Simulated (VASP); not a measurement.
# Li2Pt (P6/mmm) in VASP: a series of runs, part 2 of 2

VASP 6.6.1.

## 6. Relaxation of cell and atoms, PBEsol

INCAR

```
ALGO = Normal
EDIFF = 1E-6
EDIFFG = -0.001
ENCUT = 600
GGA = PS
IBRION = 2
ISIF = 3
ISMEAR = -1
LASPH = T
LCHARG = F
LREAL = F
LWAVE = F
NELM = 100
NSW = 80
PREC = Accurate
SIGMA = 0.15
```

KPOINTS

```
k-points
0
Gamma
  12 12 16
```

POSCAR

```
Li2Pt
1.0
    4.1678871886      0.0000000000      0.0000000000
   -2.0839435943      3.6094961854      0.0000000000
    0.0000000000      0.0000000000      2.6331380533
Li Pt
2 1
Direct
    0.3333333333      0.6666666667      0.5000000000
    0.6666666667      0.3333333333      0.5000000000
    0.0000000000      0.0000000000      0.0000000000
```

Potentials or basis: VASP PAW PBE potentials, release 64 (Li_sv, Pt).

Run with:

```
$ cat potpaw_PBE.64/Li_sv/POTCAR potpaw_PBE.64/Pt/POTCAR > POTCAR
$ mpirun -np 1 vasp_std > vasp.out
```

OUTCAR:

```text
EDIFF = 1E-6
   EDIFFG = -0.001
   ENCUT = 600
   GGA = PS
   IBRION = 2
   ISIF = 3
   ISMEAR = -1
   LASPH = T
   LREAL = F
   NELM = 100
   NSW = 80
   PREC = Accurate

 ion  position               nearest neighbor table
   1  0.333  0.667  0.500-   2 2.41   2 2.41   2 2.41   3 2.74   3 2.74   3 2.74   3 2.74   3 2.74
                             3 2.74
   2  0.667  0.333  0.500-   1 2.41   1 2.41   1 2.41   3 2.74   3 2.74   3 2.74   3 2.74   3 2.74
                             3 2.74
   3  0.000  0.000  0.000-   1 2.74   2 2.74   1 2.74   2 2.74   1 2.74   1 2.74   2 2.74   2 2.74
                             2 2.74   2 2.74   1 2.74   1 2.74

  LATTYP: Found a hexagonal cell.
 ALAT       =     4.1678871886
 C/A-ratio  =     0.6317680720

  Lattice vectors:

 A1 = (   4.1678871886,   0.0000000000,   0.0000000000)
 A2 = (  -2.0839435943,   3.6094961854,   0.0000000000)
 A3 = (   0.0000000000,   0.0000000000,   2.6331380533)

Analysis of symmetry for initial positions (statically):
=====================================================================
 Subroutine PRICEL returns:
 Original cell was already a primitive cell.

 Routine SETGRP: Setting up the symmetry group for a
 hexagonal supercell.

 Subroutine GETGRP returns: Found 24 space group operations
 (whereof 24 operations were pure point group operations)
 out of a pool of 24 trial point group operations.

The static configuration has the point symmetry D_6h.

Analysis of symmetry for dynamics (positions and initial velocities):
=====================================================================
 Subroutine PRICEL returns:
 Original cell was already a primitive cell.

 Routine SETGRP: Setting up the symmetry group for a
 hexagonal supercell.

 Subroutine GETGRP returns: Found 24 space group operations
 (whereof 24 operations were pure point group operations)
 out of a pool of 24 trial point group operations.

The dynamic configuration has the point symmetry D_6h.

 Subroutine INISYM returns: Found 24 space group operations
 (whereof 24 operations are pure point group operations),
 and found     1 'primitive' translations

----------------------------------------------------------------------------------------

                                     Primitive cell

  volume of cell :      39.6129

  direct lattice vectors                    reciprocal lattice vectors
     4.167887189  0.000000000  0.000000000     0.239929719  0.138523488  0.000000000
    -2.083943594  3.609496185  0.000000000     0.000000000  0.277046975  0.000000000
     0.000000000  0.000000000  2.633138053     0.000000000  0.000000000  0.379774998

  length of vectors
     4.167887189  4.167887189  2.633138053     0.277046975  0.277046975  0.379774998

  position of ions in fractional coordinates (direct lattice)
     0.333333333  0.666666667  0.500000000
     0.666666667  0.333333333  0.500000000
     0.000000000  0.000000000  0.000000000

  ion indices of the primitive-cell ions
   primitive index   ion index
                 1           1
                 2           2
                 3           3

----------------------------------------------------------------------------------------

 KPOINTS: k-points

Automatic generation of k-mesh.
 Grid dimensions read from file:
 generate k-points for:   12   12   16

 Generating k-lattice:
[... 56 lines left out ...]
   ISPIN  =      1    spin polarized calculation?
   LNONCOLLINEAR =      F non collinear calculations
   LSORBIT =      F    spin-orbit coupling
   LASPH  =      T    aspherical Exc in radial PAW
   ENCUT  =  600.0 eV  44.10 Ry    6.64 a.u.   8.32  8.32  5.26*2*pi/ulx,y,z
   NELM   =    100;   NELMIN=  2; NELMDL= -5     # of ELM steps
   EDIFF  = 0.1E-05   stopping-criterion for ELM
   LREAL  =      F    real-space projection
   EDIFFG = -.1E-02   stopping-criterion for IOM
   NSW    =     80    number of steps for IOM
   IBRION =      2    ionic relax: 0-MD 1-quasi-New 2-CG
   NFREE  =      1    steps in history (QN), initial steepest desc. (CG)
   ISIF   =      3    stress and relaxation
   ISYM   =      2    0-nonsym 1-usesym 2-fastsym
   POTIM  = 0.5000    time-step for ionic-motion
   TEBEG  =    0.0;   TEEND  =   0.0 temperature during run
   PSTRESS=    0.0 pullay stress
   NELECT =      16.0000    total number of electrons
   NUPDOWN=      -1.0000    fix difference up-down
   EMIN   =  10.00;   EMAX   =-10.00  energy-range for DOS
   EFERMI =   0.00;   METHOD = LEGACY
   ISMEAR =    -1;   SIGMA  =   0.15  broadening in eV -4-tet -1-fermi 0-gaus
   EFERMI_NEDOS =   21; number of points for ismear=-14 and -15
   IALGO  =     38    algorithm
   IMIX   =      4    mixing-type and parameters
     AMIX     =   0.40;   BMIX     =  1.00
     AMIX_MAG =   1.60;   BMIX_MAG =  1.00
  volume/ion in A,a.u.               =      13.20        89.11
  Fermi-wavevector in a.u.,A,eV,Ry     =   1.210141  2.286836 19.924944  1.464442
  Thomas-Fermi vector in A             =   2.345697
   LORBIT       =      0    0 simple, 1 ext, 2 COOP (PROOUT), +10 PAW based schemes
   GGA     = PS    functional components
   LHFCALC =     F    Hartree Fock is set to
   AEXX    =    0.0000 exact exchange contribution
   IVDW    =     0    specifies the selected vdW correction
   LEPSILON=     F    determine dielectric tensor
   LRPA    =     F    only Hartree local field effects (RPA)
 conjugate gradient relaxation of ions
 non-spin polarized calculation
  energy-cutoff  :      600.00
  volume of cell :       39.61
 maximum number of plane-waves:      1343
 NGX is ok and might be reduce to    36
   NGX = 17   NGY = 17   NGZ = 11

--------------------------------------- Ionic step        1  -------------------------------------------

 number of electron      16.0000006 magnetization

 Free energy of the ion-electron system (eV)
  ---------------------------------------------------
  ext. energy  EPLUGINS =         0.00000000
  ---------------------------------------------------
  free energy    TOTEN  =       -12.38366405 eV

  energy without entropy =      -12.33011767  energy(sigma->0) =      -12.35689086

------------------------ aborting loop because EDIFF is reached ----------------------------------------

  FORCE on cell =-STRESS in cart. coord.  units (eV):
  Direction    XX          YY          ZZ          XY          YZ          ZX
  --------------------------------------------------------------------------------------
  -------------------------------------------------------------------------------------
  Total       -0.0360820     -0.0360820     -0.0050742      0.0000000      0.0000000      0.0000000
  in kB       -1.4593690     -1.4593690     -0.2052286      0.0000000      0.0000000      0.0000000
  external PRESSURE =      -1.0413222 kB  Pullay stress =       0.0000000 kB
[... 246 lines left out ...]
--------------------------------------- Ionic step        8  -------------------------------------------

 number of electron      16.0000007 magnetization

 Free energy of the ion-electron system (eV)
  ---------------------------------------------------
  ext. energy  EPLUGINS =         0.00000000
  ---------------------------------------------------
  free energy    TOTEN  =       -12.38370199 eV

  energy without entropy =      -12.33021333  energy(sigma->0) =      -12.35695766

 E-fermi :   5.2653     XC(G=0): -10.3943

 val. band max:        5.2608683576   @ k =   0.3333   0.2500   0.1250
 cond. band min:       5.3136249181   @ k =   0.2500   0.2500   0.1250
 fundamental gap:      0.0527565605
 Fermi energy:         5.2653477357

 k-point     1 :       0.0000    0.0000    0.0000
  band No.  band energies     occupation
      1     -39.7357      2.00000
      2     -39.6165      2.00000
      3      -1.5244      2.00000
      4       0.7285      2.00000
      5       1.8675      2.00000
      6       1.8675      2.00000
      7       4.6395      1.96963
      8       4.6395      1.96963
      9       9.0964      0.00000
     10       9.0964      0.00000
     11      11.7491      0.00000
     12      11.7491      0.00000
[... 331 lines left out ...]
 k-point    24 :       0.3333    0.0000    0.0625
  band No.  band energies     occupation
      1     -39.7085      2.00000
      2     -39.6404      2.00000
      3      -0.9132      2.00000
      4       1.1994      2.00000
      5       2.0996      2.00000
      6       2.5857      2.00000
      7       4.1521      1.99880
      8       4.3222      1.99629
      9       5.3644      0.68119
     10       6.7748      0.00009
     11      12.9324      0.00000
     12      15.7119      0.00000

 [... further k-points ...]

------------------------ aborting loop because EDIFF is reached ----------------------------------------

  FORCE on cell =-STRESS in cart. coord.  units (eV):
  Direction    XX          YY          ZZ          XY          YZ          ZX
  --------------------------------------------------------------------------------------
  -------------------------------------------------------------------------------------
  Total        0.0009579      0.0009579     -0.0001053      0.0000000      0.0000000      0.0000000
  in kB        0.0388210      0.0388210     -0.0042676      0.0000000      0.0000000      0.0000000
  external PRESSURE =       0.0244581 kB  Pullay stress =       0.0000000 kB
[... 18 lines left out ...]
  FREE ENERGIE OF THE ION-ELECTRON SYSTEM (eV)
  ---------------------------------------------------
  free  energy   TOTEN  =       -12.3837019938 eV

  energy  without entropy=      -12.3302133257  energy(sigma->0) =      -12.35695766

 reached required accuracy - stopping structural energy minimisation
```

CONTCAR:

```text
Li2Pt
   1.00000000000000
     4.1633103989126425    0.0000000000000000    0.0000000000000000
    -2.0816551994563213    3.6055325692630862   -0.0000000000000000
     0.0000000000000000    0.0000000000000000    2.6337713419077469
  Li              Pt
     2     1
Direct
     0.3333333332999970    0.6666666667000030    0.5000000000000000
     0.6666666667000030    0.3333333332999970    0.5000000000000000
     1.0000000000000000    1.0000000000000000    1.0000000000000000

  0.00000000E+00  0.00000000E+00  0.00000000E+00
  0.00000000E+00  0.00000000E+00  0.00000000E+00
  0.00000000E+00  0.00000000E+00  0.00000000E+00
```

Wall time 2.5 min (1 thread of Intel Xeon 6975P-C (Granite Rapids), shared host); peak memory 0.28 GiB.

What came out:

- Free energy: -12.3837 eV
- Relaxed volume: 13.18 Å³/atom
- Relaxed cell: a = 4.163 Å, b = 4.163 Å, c = 2.634 Å, α = 90.00°, β = 90.00°, γ = 120.00°
- Space group after relaxing (to 0.1 Å): P6/mmm (No. 191)
- Energy gained by relaxing: 0.0 meV/atom
- Ionic steps: 8
- Pressure after relaxing: 0.0 GPa
- Band gap on the k mesh: zero (bands 8 and 9 overlap by 1.85 eV)

Final structure:
```
Li Pt
1.0
     4.16331    0.00000    0.00000
    -2.08166    3.60553    0.00000
     0.00000    0.00000    2.63377
Li Pt
2 1
Direct
  0.33333 0.66667 0.50000
  0.66667 0.33333 0.50000
  0.00000 0.00000 0.00000
```

Levels at points of the mesh, in eV from the Fermi level:
```csv
k point,band 5,band 6,band 7,band 8,band 9,band 10,band 11,band 12
"(0.00, 0.00, 0.00)",-3.40,-3.40,-0.63,-0.63,3.83,3.83,6.48,6.48
"(0.50, 0.00, 0.00)",-2.35,-2.34,-1.97,-0.75,-0.65,0.49,7.73,12.29
"(0.00, 0.00, 0.50)",-3.89,-2.18,-2.18,0.56,2.99,6.62,6.62,7.38
"(0.50, 0.00, 0.50)",-2.89,-1.69,-1.23,0.54,1.08,4.49,7.32,7.94
```

Caveat: the cutoff is under 1.25 times the usual one of these potentials, so pressure, stress and relaxed cells hold a basis-set (Pulay) error; the PAW data sets were made with another functional, which shifts forces and pressure a little; spin-orbit coupling is left out, which moves the levels of the heavy elements.

## 7. Overview

```tsv
task	cell	k mesh	cutoff (eV)	smearing	gap on the mesh (eV)	pressure (GPa)	relaxed volume (Å³/atom)
single point	a = 4.168, b = 4.168, c = 2.633 Å, angles 90.0, 90.0, 120.0°, 3 atoms	12 × 12 × 16	520	gaussian 0.1 eV	none	-	-
relaxation of cell and atoms	relaxed from a = 4.186, b = 4.186, c = 2.661 Å, angles 90.0, 90.0, 120.0°, 3 atoms	12 × 12 × 16	600	gaussian 0.1 eV	none	0.0	13.18
single point	a = 4.186, b = 4.186, c = 2.661 Å, angles 90.0, 90.0, 120.0°, 3 atoms	6 × 6 × 6	520	gaussian 0.1 eV	none	-	-
single point	a = 4.165, b = 4.165, c = 2.636 Å, angles 90.0, 90.0, 120.0°, 3 atoms	12 × 12 × 16	520	fermi-dirac 0.15 eV	none	-	-
relaxation of cell and atoms	relaxed from a = 4.168, b = 4.168, c = 2.633 Å, angles 90.0, 90.0, 120.0°, 3 atoms	12 × 12 × 16	600	fermi-dirac 0.15 eV	none	0.0	13.18
```

Alike in all rows: level PBEsol; potentials or basis VASP PAW PBE potentials, release 64 (Li_sv, Pt); no spin polarisation.

Caveats: some runs use coarse meshes; the cutoff is under 1.25 times the usual one of these potentials, so pressure, stress and relaxed cells hold a basis-set (Pulay) error; the PAW data sets were made with another functional, which shifts forces and pressure a little; spin-orbit coupling is left out, which moves the levels of the heavy elements.

Total energies depend on the potentials used, so only differences within one code and one set of settings carry meaning.
